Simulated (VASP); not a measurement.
# MgH₂: convergence, molecular dynamics at constant energy

MgH₂, Pbcn (no. 60), 24 atoms in the cell. PBE, molecular dynamics; PAW potentials Mg, H (PBE set). VASP 6.6.1.

Wanted: spread of the conserved energy within 1 meV/atom.

Ensemble: NVE; Temperature set (K): 300; Hydrogen mass (amu): natural.

POSCAR:
```
MgH2
1.0
    8.9581437400      0.0000000000      0.0000000000
    0.0000000000      5.3926223400      0.0000000000
    0.0000000000      0.0000000000      4.8955037800
Mg H
8 16
Direct
    0.0000000000      0.3315275700      0.7500000000
    0.5000000000      0.3315275700      0.7500000000
    0.2500000000      0.1684724300      0.2500000000
    0.7500000000      0.1684724300      0.2500000000
    0.0000000000      0.6684724300      0.2500000000
    0.5000000000      0.6684724300      0.2500000000
    0.2500000000      0.8315275700      0.7500000000
    0.7500000000      0.8315275700      0.7500000000
    0.1361537350      0.1089312800      0.5801876800
    0.6361537350      0.1089312800      0.5801876800
    0.3861537350      0.3910687200      0.4198123200
    0.8861537350      0.3910687200      0.4198123200
    0.1138462650      0.3910687200      0.0801876800
    0.6138462650      0.3910687200      0.0801876800
    0.3638462650      0.1089312800      0.9198123200
    0.8638462650      0.1089312800      0.9198123200
    0.1361537350      0.8910687200      0.0801876800
    0.6361537350      0.8910687200      0.0801876800
    0.3861537350      0.6089312800      0.9198123200
    0.8861537350      0.6089312800      0.9198123200
    0.1138462650      0.6089312800      0.5801876800
    0.6138462650      0.6089312800      0.5801876800
    0.3638462650      0.8910687200      0.4198123200
    0.8638462650      0.8910687200      0.4198123200
```

## Time step (fs)

| Time step (fs) | Spread of the conserved energy (meV/atom) | Time (s) |
|---|---|---|
| 3 | 2.1 | 56 |
| 2 | 0.9 | 79 |
| 1.5 | 0.5 | 106 |
| 1 | 0.2 | 128 |
| 0.75 | 0.1 | 147 |
| 0.5 | 0.1 | 236 |
| 0.25 (reference) | 0.0 | 384 |

Chosen: 2, the loosest value from which every tighter one stays within the tolerance.

## All choices together

| Input | Spread of the conserved energy (meV/atom) | Time (s) |
|---|---|---|
| chosen settings | 0.9 | 79 |
| reference settings throughout | 0.0 | 384 |

The tolerance is met.

## The input

INCAR:
```
  GGA = PE
  PREC = Normal
  ENCUT = 250
  EDIFF = 1E-6
  NELMIN = 4
  NELM = 60
  ALGO = Normal
  LREAL = Auto
  LASPH = T
  ISMEAR = 0
  SIGMA = 0.05
  ISYM = 0
  LWAVE = F
  LCHARG = F
  IBRION = 0
  NSW = 20
  POTIM = 2.0
  TEBEG = 300
  MDALGO = 1
  ANDERSEN_PROB = 0.0
  ISIF = 2
  RANDOM_SEED = 931481 0 0
  KPAR = 2
  NCORE = 2
```

KPOINTS:
```
k-points
0
Monkhorst-Pack
  1 2 2
```

Commands:
```
cat potpaw_PBE.64/Mg/POTCAR potpaw_PBE.64/H/POTCAR > POTCAR
mpirun -np 4 vasp_std > vasp.out
```

Limits: 40 fs of 24 atoms are too short for converged averages; the cell is only 4.9 Å across, so each atom moves in step with near copies of itself.

The chosen input took VASP 6.6.1 79 s on 4 cores (Intel Xeon Platinum 8488C (Sapphire Rapids)), a shared host.

## An input that fails: time step far too long

It runs to its end, but against the starting run it is off by 7.9 meV/atom in the spread of the conserved energy.

Changed tags against the starting input:
```
- NSW = 80
- POTIM = 0.5
+ NSW = 20
+ POTIM = 5
```
